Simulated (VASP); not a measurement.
# BiClO (P4/nmm) in VASP: single point with PBEsol

Aim: the single point of BiClO with PBEsol.

All numbers are computed with VASP 6.6.1; they aren't measurements. Logs are shortened: lines on timing, memory, paths and dates and some standing lists are left out, and cuts for length are marked.

### Step 1. The cell of the first run

The structure is tetragonal, space group P4/nmm (No. 129). The conventional cell has a = 3.879 Å, b = 3.879 Å, c = 7.364 Å, α = 90.00°, β = 90.00°, γ = 90.00°. Within 3.1 Å of Bi (site symmetry 4mm) lie 4 O at 2.31 Å and 4 Cl at 3.04 Å. Within 4.0 Å of Cl (site symmetry 4mm) lie 6 Bi at 3.04 to 3.84 Å and 4 O at 3.23 Å and 8 Cl at 3.52 to 3.88 Å. Within 3.1 Å of O (site symmetry -4m2) lie 4 Bi at 2.31 Å and 4 O at 2.74 Å.

### Step 2. Single point, PBEsol

File POSCAR:

```
BiClO
1.0
    3.8792606013      0.0000000000      0.0000000000
    0.0000000000      3.8792606013      0.0000000000
    0.0000000000      0.0000000000      7.3639175629
Bi Cl O
2 2 2
Direct
    0.5000000000      0.0000000000      0.3286935118
    0.0000000000      0.5000000000      0.6713064882
    0.0000000000      0.5000000000      0.1495137680
    0.5000000000      0.0000000000      0.8504862320
    0.0000000000      0.0000000000      0.5000000000
    0.5000000000      0.5000000000      0.5000000000
```

File INCAR.step1:

```
PREC     = Accurate       # precision mode
ENCUT    = 520            # plane-wave cutoff, eV
EDIFF    = 1E-7           # SCF threshold, eV
ISMEAR   = 0              # smearing method
SIGMA    = 0.02           # smearing width, eV
LREAL    = F              # projectors in reciprocal space
LASPH    = T              # aspherical terms in the spheres
NELM     = 80             # most SCF steps
ALGO     = Normal         # electronic algorithm
ISIF     = 2              # what is computed and relaxed
LWAVE    = F              # write WAVECAR
LCHARG   = T              # write CHGCAR
GGA      = PS             # functional
NBANDS   = 37             # bands
```

File KPOINTS.step1:

```
regular mesh
0
Gamma
  6 6 4
```

File INCAR.step2:

```
PREC     = Accurate       # precision mode
ENCUT    = 520            # plane-wave cutoff, eV
EDIFF    = 1E-7           # SCF threshold, eV
ISMEAR   = -5             # smearing method
SIGMA    = 0.02           # smearing width, eV
LREAL    = F              # projectors in reciprocal space
LASPH    = T              # aspherical terms in the spheres
NELM     = 80             # most SCF steps
ALGO     = Normal         # electronic algorithm
ISIF     = 2              # what is computed and relaxed
LWAVE    = F              # write WAVECAR
LCHARG   = F              # write CHGCAR
GGA      = PS             # functional
LORBIT   = 10             # projections on sites
NEDOS    = 2001           # points of the DOS
ICHARG   = 11             # starting density
```

File KPOINTS.step2:

```
regular mesh
0
Gamma
  9 9 6
```

Potentials or basis: VASP PAW PBE potentials, release 64 (Bi_d, Cl, O).

Run with:

```console
$ cat potpaw_PBE.64/Bi_d/POTCAR potpaw_PBE.64/Cl/POTCAR potpaw_PBE.64/O/POTCAR > POTCAR
$ cp INCAR.step1 INCAR
$ cp KPOINTS.step1 KPOINTS
$ mpirun -np 1 vasp_std > vasp.out
$ cp INCAR.step2 INCAR
$ cp KPOINTS.step2 KPOINTS
$ mpirun -np 1 vasp_std > vasp.out
```

OUTCAR:

```text
PREC = Accurate
   ENCUT = 520
   EDIFF = 1E-7
   ISMEAR = -5
   LREAL = F
   LASPH = T
   NELM = 80
   ISIF = 2
   GGA = PS
   LORBIT = 10
   ICHARG = 11

 ion  position               nearest neighbor table
   1  0.500  0.000  0.329-   5 2.31   6 2.31   6 2.31   5 2.31   3 3.04   3 3.04   3 3.04   3 3.04
                             2 3.73   2 3.73   2 3.73   2 3.73
   2  0.000  0.500  0.671-   5 2.31   6 2.31   5 2.31   6 2.31   4 3.04   4 3.04   4 3.04   4 3.04
                             1 3.73   1 3.73   1 3.73   1 3.73
   3  0.000  0.500  0.150-   1 3.04   1 3.04   1 3.04   1 3.04
   4  0.500  0.000  0.850-   2 3.04   2 3.04   2 3.04   2 3.04
   5  0.000  0.000  0.500-   1 2.31   2 2.31   2 2.31   1 2.31
   6  0.500  0.500  0.500-   1 2.31   2 2.31   1 2.31   2 2.31

  LATTYP: Found a simple tetragonal cell.
 ALAT       =     3.8792606013
 C/A-ratio  =     1.8982786463

  Lattice vectors:

 A1 = (   3.8792606013,   0.0000000000,   0.0000000000)
 A2 = (   0.0000000000,   3.8792606013,   0.0000000000)
 A3 = (   0.0000000000,   0.0000000000,   7.3639175629)

Analysis of symmetry for initial positions (statically):
=====================================================================
 Subroutine PRICEL returns:
 Original cell was already a primitive cell.

 Routine SETGRP: Setting up the symmetry group for a
 simple tetragonal supercell.

 Subroutine GETGRP returns: Found 16 space group operations
 (whereof  8 operations were pure point group operations)
 out of a pool of 16 trial point group operations.

The static configuration has the point symmetry D_2d.
 The point group associated with its full space group is D_4h.

Analysis of symmetry for dynamics (positions and initial velocities):
=====================================================================
 Subroutine PRICEL returns:
 Original cell was already a primitive cell.

 Routine SETGRP: Setting up the symmetry group for a
 simple tetragonal supercell.

 Subroutine GETGRP returns: Found 16 space group operations
 (whereof  8 operations were pure point group operations)
 out of a pool of 16 trial point group operations.

The dynamic configuration has the point symmetry D_2d.
 The point group associated with its full space group is D_4h.

 Subroutine INISYM returns: Found 16 space group operations
 (whereof  8 operations are pure point group operations),
 and found     1 'primitive' translations

----------------------------------------------------------------------------------------

                                     Primitive cell

  volume of cell :     110.8171

  direct lattice vectors                    reciprocal lattice vectors
     3.879260601  0.000000000  0.000000000     0.257781083  0.000000000  0.000000000
     0.000000000  3.879260601  0.000000000     0.000000000  0.257781083  0.000000000
     0.000000000  0.000000000  7.363917563     0.000000000  0.000000000  0.135797283

  length of vectors
     3.879260601  3.879260601  7.363917563     0.257781083  0.257781083  0.135797283

  position of ions in fractional coordinates (direct lattice)
     0.500000000  0.000000000  0.328693512
     0.000000000  0.500000000  0.671306488
     0.000000000  0.500000000  0.149513768
     0.500000000  0.000000000  0.850486232
     0.000000000  0.000000000  0.500000000
     0.500000000  0.500000000  0.500000000

  ion indices of the primitive-cell ions
   primitive index   ion index
                 1           1
                 2           2
                 3           3
                 4           4
                 5           5
                 6           6

----------------------------------------------------------------------------------------

 KPOINTS: regular mesh

Automatic generation of k-mesh.
 Grid dimensions read from file:
 generate k-points for:    9    9    6

 Generating k-lattice:

  Cartesian coordinates                     Fractional coordinates (reciprocal lattice)
     0.028642343  0.000000000  0.000000000     0.111111111  0.000000000  0.000000000
     0.000000000  0.028642343  0.000000000     0.000000000  0.111111111  0.000000000
     0.000000000  0.000000000  0.022632881     0.000000000  0.000000000  0.166666667

  Length of vectors
     0.028642343  0.028642343  0.022632881

  Shift w.r.t. Gamma in fractional coordinates (k-lattice)
     0.000000000  0.000000000  0.000000000

 TETIRR: Found    723 inequivalent tetrahedra from     2916

 Subroutine IBZKPT returns following result:
 ===========================================

 Found     60 irreducible k-points:

 Following reciprocal coordinates:
            Coordinates               Weight
  0.000000  0.000000  0.000000      1.000000
  0.111111  0.000000  0.000000      4.000000
  0.222222  0.000000  0.000000      4.000000
  0.333333  0.000000  0.000000      4.000000
  0.444444  0.000000  0.000000      4.000000
  0.111111  0.111111  0.000000      4.000000
[... 16 lines left out ...]
  0.333333  0.111111  0.166667     16.000000
  0.444444  0.111111  0.166667     16.000000
 [... further k-points ...]
   k-points           NKPTS =     60   k-points in BZ     NKDIM =     60   number of bands    NBANDS=     33
   number of dos      NEDOS =   2001   number of ions     NIONS =      6
   total plane-waves  NPLWV =  50400
   dimension x,y,z NGX =    30 NGY =   30 NGZ =   56
   dimension x,y,z NGXF=    60 NGYF=   60 NGZF=  112
   ions per type =               2   2   2
   NGX,Y,Z   is equivalent  to a cutoff of  12.86, 12.86, 12.64 a.u.
   NGXF,Y,Z  is equivalent  to a cutoff of  25.71, 25.71, 25.28 a.u.
 SYSTEM =  unknown system
   PREC   = accura    normal or accurate (medium, high low for compatibility)
   ISTART =      0    job   : 0-new  1-cont  2-samecut
   ICHARG =     11    charge: 1-file 2-atom 10-const
   ISPIN  =      1    spin polarized calculation?
   LNONCOLLINEAR =      F non collinear calculations
   LSORBIT =      F    spin-orbit coupling
   LASPH  =      T    aspherical Exc in radial PAW
   ENCUT  =  520.0 eV  38.22 Ry    6.18 a.u.   7.21  7.21 13.69*2*pi/ulx,y,z
   NELM   =     80;   NELMIN=  2; NELMDL=  0     # of ELM steps
   EDIFF  = 0.1E-06   stopping-criterion for ELM
   LREAL  =      F    real-space projection
   EDIFFG = 0.1E-05   stopping-criterion for IOM
   NSW    =      0    number of steps for IOM
   IBRION =     -1    ionic relax: 0-MD 1-quasi-New 2-CG
   NFREE  =      0    steps in history (QN), initial steepest desc. (CG)
   ISIF   =      2    stress and relaxation
   ISYM   =      2    0-nonsym 1-usesym 2-fastsym
   POTIM  = 0.5000    time-step for ionic-motion
   TEBEG  =    0.0;   TEEND  =   0.0 temperature during run
   PSTRESS=    0.0 pullay stress
   NELECT =      56.0000    total number of electrons
   NUPDOWN=      -1.0000    fix difference up-down
   EMIN   =  10.00;   EMAX   =-10.00  energy-range for DOS
   EFERMI =   0.00;   METHOD = LEGACY
   ISMEAR =    -5;   SIGMA  =   0.02  broadening in eV -4-tet -1-fermi 0-gaus
   EFERMI_NEDOS =   21; number of points for ismear=-14 and -15
   IALGO  =     38    algorithm
   IMIX   =      4    mixing-type and parameters
     AMIX     =   0.40;   BMIX     =  1.00
     AMIX_MAG =   1.60;   BMIX_MAG =  1.00
  volume/ion in A,a.u.               =      18.47       124.64
  Fermi-wavevector in a.u.,A,eV,Ry     =   1.303973  2.464151 23.134602  1.700345
  Thomas-Fermi vector in A             =   2.434940
   LORBIT       =     10    0 simple, 1 ext, 2 COOP (PROOUT), +10 PAW based schemes
   GGA     = PS    functional components
   LHFCALC =     F    Hartree Fock is set to
   AEXX    =    0.0000 exact exchange contribution
   IVDW    =     0    specifies the selected vdW correction
   LEPSILON=     F    determine dielectric tensor
   LRPA    =     F    only Hartree local field effects (RPA)
 non-spin polarized calculation
 Fermi weights with tetrahedron method with Bloechl corrections
  energy-cutoff  :      520.00
  volume of cell :      110.82
 maximum number of plane-waves:      3006
 NGX is ok and might be reduce to    30

 number of electron      55.9999991 magnetization

 Free energy of the ion-electron system (eV)
  ---------------------------------------------------
  ext. energy  EPLUGINS =         0.00000000
  ---------------------------------------------------
  free energy    TOTEN  =       -30.86852906 eV

  energy without entropy =      -30.86852906  energy(sigma->0) =      -30.86852906

 E-fermi :   4.7109     XC(G=0): -10.5527

 val. band max:        4.7098757573   @ k =   0.4444   0.0000   0.5000
 cond. band min:       7.2338998830   @ k =   0.0000   0.0000   0.5000
 fundamental gap:      2.5240241257
 Fermi energy:         4.7108837241

 k-point     1 :       0.0000    0.0000    0.0000
  band No.  band energies     occupation
      1     -17.1459      2.00000
      2     -16.9385      2.00000
      3     -16.9385      2.00000
      4     -16.9350      2.00000
      5     -16.9243      2.00000
      6     -16.8893      2.00000
[... 25 lines left out ...]
     32      10.0338      0.00000
     33      11.9084      0.00000

 k-point     2 :       0.1111    0.0000    0.0000
  band No.  band energies     occupation
      1     -17.1415      2.00000
      2     -16.9383      2.00000
      3     -16.9372      2.00000
      4     -16.9315      2.00000
      5     -16.9192      2.00000
      6     -16.8894      2.00000
[... 25 lines left out ...]
     32       9.9479      0.00000
     33      11.2879      0.00000
[... 754 lines left out ...]
     32       9.8930      0.00000
     33      10.5043      0.00000

 k-point    24 :       0.4444    0.1111    0.1667
  band No.  band energies     occupation
      1     -17.0964      2.00000
      2     -17.0620      2.00000
      3     -16.9197      2.00000
      4     -16.9186      2.00000
      5     -16.9138      2.00000
      6     -16.9096      2.00000
[... 25 lines left out ...]
     32       9.9476      0.00000
     33      10.7652      0.00000

 [... further k-points ...]
[... 5 lines left out ...]
  --------------------------------------------------------------------------------------
  -------------------------------------------------------------------------------------
  Total        0.0656483      0.0656483      0.0777265      0.0000000      0.0000000      0.0000000
  in kB        0.9491335      0.9491335      1.1237588      0.0000000      0.0000000      0.0000000
  external PRESSURE =       1.0073420 kB  Pullay stress =       0.0000000 kB

 VOLUME and BASIS-vectors are now :
 -----------------------------------------------------------------------------
  energy-cutoff  :      520.00
  volume of cell :      110.82
      direct lattice vectors                 reciprocal lattice vectors
     3.879260601  0.000000000  0.000000000     0.257781083  0.000000000  0.000000000
     0.000000000  3.879260601  0.000000000     0.000000000  0.257781083  0.000000000
     0.000000000  0.000000000  7.363917563     0.000000000  0.000000000  0.135797283

 POSITION                                       TOTAL-FORCE (eV/Angst)
 -----------------------------------------------------------------------------------
      1.93963      0.00000      2.42047         0.000000     -0.000000     -0.055408
      0.00000      1.93963      4.94345        -0.000000     -0.000000      0.055408
      0.00000      1.93963      1.10101        -0.000000     -0.000000     -0.002064
      1.93963      0.00000      6.26291        -0.000000     -0.000000      0.002064
      0.00000      0.00000      3.68196        -0.000000     -0.000000     -0.000000
      1.93963      1.93963      3.68196        -0.000000      0.000000     -0.000000
 -----------------------------------------------------------------------------------
    total drift:                                0.000000      0.000000      0.000000

  FREE ENERGIE OF THE ION-ELECTRON SYSTEM (eV)
  ---------------------------------------------------
  free  energy   TOTEN  =       -30.8685290601 eV

  energy  without entropy=      -30.8685290601  energy(sigma->0) =      -30.86852906

 total charge

# of ion       s       p       d       tot
------------------------------------------
    1        1.641   0.846  10.017  12.504
    2        1.641   0.846  10.017  12.504
    3        1.593   3.490   0.000   5.083
    4        1.593   3.490   0.000   5.083
    5        1.572   3.401   0.000   4.973
    6        1.572   3.401   0.000   4.973
--------------------------------------------------
tot          9.614  15.473  20.034  45.121
```

Wall time 7.9 min (1 thread of Intel Xeon 8259CL, shared host); peak memory 0.33 GiB.

Results:

- Valence electrons inside the program's atomic spheres: Bi 12.50; Cl 5.08; O 4.97

Caveat: the PAW data sets were made with another functional, which shifts forces and pressure a little; spin-orbit coupling is left out, which moves the levels of the heavy elements.
